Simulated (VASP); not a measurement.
# ZnPt (P4/mmm) in VASP: a series of runs, part 2 of 2

VASP 6.6.1. The steps go on from the part before.

## 3. Single point, r2SCAN (15.56 Å³/atom)

This run uses another cell than the first one, of 15.56 Å³/atom.

File POSCAR:

```
ZnPt
1.0
    2.9333761772      0.0000000000      0.0000000000
    0.0000000000      2.9333761772      0.0000000000
    0.0000000000      0.0000000000      3.6163421568
Zn Pt
1 1
Direct
    0.5000000000      0.5000000000      0.5000000000
    0.0000000000      0.0000000000      0.0000000000
```

File INCAR.step1:

```
  PREC = Accurate
  ENCUT = 630
  ISMEAR = 0
  SIGMA = 0.1
  LREAL = False
  LASPH = True
  NELM = 120
  NBANDS = 22
  GGA = PE
  ALGO = Normal
  EDIFF = 1E-5
  LWAVE = True
  LCHARG = False
  GGA_COMPAT = False
```

File INCAR.step2:

```
  PREC = Accurate
  ENCUT = 630
  EDIFF = 1E-6
  ISMEAR = 0
  SIGMA = 0.1
  LREAL = False
  LASPH = True
  NELM = 120
  ALGO = Normal
  ISIF = 2
  LWAVE = False
  LCHARG = True
  METAGGA = R2SCAN
  LMIXTAU = True
  LELF = True
  LVHAR = True
  NBANDS = 22
  ISTART = 1
  GGA_COMPAT = False
```

File KPOINTS:

```
regular mesh
0
Gamma
  14 14 12
```

Potentials or basis: VASP PAW PBE potentials, release 64 (Zn, Pt_sv_GW).

Command:

```bash
> cat potpaw_PBE.64/Zn/POTCAR potpaw_PBE.64/Pt_sv_GW/POTCAR > POTCAR
> cp INCAR.step1 INCAR
> mpirun -np 1 vasp_std > vasp.out
> cp INCAR.step2 INCAR
> mpirun -np 1 vasp_std > vasp.out
```

OUTCAR:

```text
PREC = Accurate
   ENCUT = 630
   EDIFF = 1E-6
   ISMEAR = 0
   LREAL = False
   LASPH = True
   NELM = 120
   ISIF = 2
   METAGGA = R2SCAN
   ISTART = 1

 ion  position               nearest neighbor table
   1  0.500  0.500  0.500-   2 2.75   2 2.75   2 2.75   2 2.75   2 2.75   2 2.75   2 2.75   2 2.75

   2  0.000  0.000  0.000-   1 2.75   1 2.75   1 2.75   1 2.75   1 2.75   1 2.75   1 2.75   1 2.75

  LATTYP: Found a simple tetragonal cell.
 ALAT       =     2.9333761772
 C/A-ratio  =     1.2328259106

  Lattice vectors:

 A1 = (   2.9333761772,   0.0000000000,   0.0000000000)
 A2 = (   0.0000000000,   2.9333761772,   0.0000000000)
 A3 = (   0.0000000000,   0.0000000000,   3.6163421568)

Analysis of symmetry for initial positions (statically):
=====================================================================
 Subroutine PRICEL returns:
 Original cell was already a primitive cell.

 Routine SETGRP: Setting up the symmetry group for a
 simple tetragonal supercell.

[... 153 lines left out ...]
 maximum number of plane-waves:      1138
   NGX = 13   NGY = 13   NGZ = 15

 number of electron      29.9999996 magnetization

 Free energy of the ion-electron system (eV)
  ---------------------------------------------------
  ext. energy  EPLUGINS =         0.00000000
  ---------------------------------------------------
  free energy    TOTEN  =       -61.43312778 eV

  energy without entropy =      -61.43096570  energy(sigma->0) =      -61.43204674

 E-fermi :   5.9976     XC(G=0): -13.7417

 val. band max:        5.9496440068   @ k =   0.2143   0.0000   0.3333
 cond. band min:       6.0012559739   @ k =   0.2857   0.2143   0.5000
 fundamental gap:      0.0516119671
 Fermi energy:         5.9975704246

 k-point     1 :       0.0000    0.0000    0.0000
  band No.  band energies     occupation
      1     -94.2227      2.00000
      2     -47.8216      2.00000
      3     -47.7626      2.00000
      4     -47.7626      2.00000
      5      -3.9744      2.00000
      6      -1.6654      2.00000
[... 589 lines left out ...]
     21      19.6752      0.00000
     22      20.9077      0.00000

 [... further k-points ...]
[... 5 lines left out ...]
  --------------------------------------------------------------------------------------
  -------------------------------------------------------------------------------------
  Total       -2.8716184     -2.8716184     -2.8385816      0.0000000      0.0000000      0.0000000
  in kB     -147.8537243   -147.8537243   -146.1527318      0.0000000      0.0000000      0.0000000
  external PRESSURE =    -147.2867268 kB  Pullay stress =       0.0000000 kB

 VOLUME and BASIS-vectors are now :
 -----------------------------------------------------------------------------
  energy-cutoff  :      630.00
  volume of cell :       31.12
      direct lattice vectors                 reciprocal lattice vectors
     2.933376177  0.000000000  0.000000000     0.340904112  0.000000000  0.000000000
     0.000000000  2.933376177  0.000000000     0.000000000  0.340904112  0.000000000
     0.000000000  0.000000000  3.616342157     0.000000000  0.000000000  0.276522507

 POSITION                                       TOTAL-FORCE (eV/Angst)
 -----------------------------------------------------------------------------------
      1.46669      1.46669      1.80817         0.000000      0.000000      0.000000
      0.00000      0.00000      0.00000         0.000000      0.000000      0.000000
 -----------------------------------------------------------------------------------
    total drift:                                0.000000      0.000000     -0.000000

  FREE ENERGIE OF THE ION-ELECTRON SYSTEM (eV)
  ---------------------------------------------------
  free  energy   TOTEN  =       -61.4331277808 eV

  energy  without entropy=      -61.4309656995  energy(sigma->0) =      -61.43204674
```

OUTCAR.step1:

```text
PREC = Accurate
   ENCUT = 630
   ISMEAR = 0
   LREAL = False
   LASPH = True
[... 823 lines left out ...]
      1.46669      1.46669      1.80817         0.000000      0.000000      0.000000
      0.00000      0.00000      0.00000         0.000000      0.000000      0.000000
 -----------------------------------------------------------------------------------
    total drift:                                0.000000      0.000000     -0.000000

  FREE ENERGIE OF THE ION-ELECTRON SYSTEM (eV)
  ---------------------------------------------------
  free  energy   TOTEN  =        -8.2373096087 eV

  energy  without entropy=       -8.2350917172  energy(sigma->0) =       -8.23620066
```

OSZICAR.step1:

```text
N       E                     dE             d eps       ncg     rms          rms(c)
DAV:   1     0.336218109226E+03    0.33622E+03   -0.18911E+04 11892   0.219E+03
DAV:   2     0.111323912796E+02   -0.32509E+03   -0.30808E+03 11718   0.553E+02
DAV:   3    -0.925226661650E+01   -0.20385E+02   -0.19710E+02 12920   0.134E+02
DAV:   4    -0.956581065242E+01   -0.31354E+00   -0.31325E+00 11904   0.162E+01
DAV:   5    -0.956814929526E+01   -0.23386E-02   -0.23385E-02 12938   0.153E+00    0.595E+01
DAV:   6    -0.832591808416E+01    0.12422E+01   -0.65348E+00 14652   0.196E+01    0.305E+01
DAV:   7    -0.831753465205E+01    0.83834E-02   -0.12809E+00 14638   0.266E+01    0.148E+01
DAV:   8    -0.823604166859E+01    0.81493E-01   -0.35684E-01 14486   0.107E+01    0.123E+00
DAV:   9    -0.823743175824E+01   -0.13901E-02   -0.19757E-02 11796   0.142E+00    0.297E-01
DAV:  10    -0.823734384983E+01    0.87908E-04   -0.10720E-03 12668   0.305E-01    0.413E-02
DAV:  11    -0.823731045773E+01    0.33392E-04   -0.11079E-04 12330   0.104E-01    0.224E-02
DAV:  12    -0.823730960865E+01    0.84908E-06   -0.84987E-06  6850   0.213E-02
   1 F= -.82373096E+01 E0= -.82362007E+01  d E =-.221789E-02
```

Wall time 8.1 min (1 thread of AMD EPYC 9R14 (Zen 4), shared host); peak memory 0.33 GiB.

Results:

```yaml
Free_energy: -61.4331 eV
Pressure: -14.7 GPa
Band_gap_on_the_k_mesh: zero (bands 15 and 16 overlap by 4.84 eV)
```

Stress tensor (GPa, compression positive):
```
-14.79   0.00   0.00
  0.00 -14.79   0.00
  0.00   0.00 -14.62
```

Caveat: the cell stands under tension; the PAW data sets were made with another functional, which shifts forces and pressure a little; spin-orbit coupling is left out, which moves the levels of the heavy elements.

The gap in the log of VASP goes by the Fermi energy; the results here count the filled bands.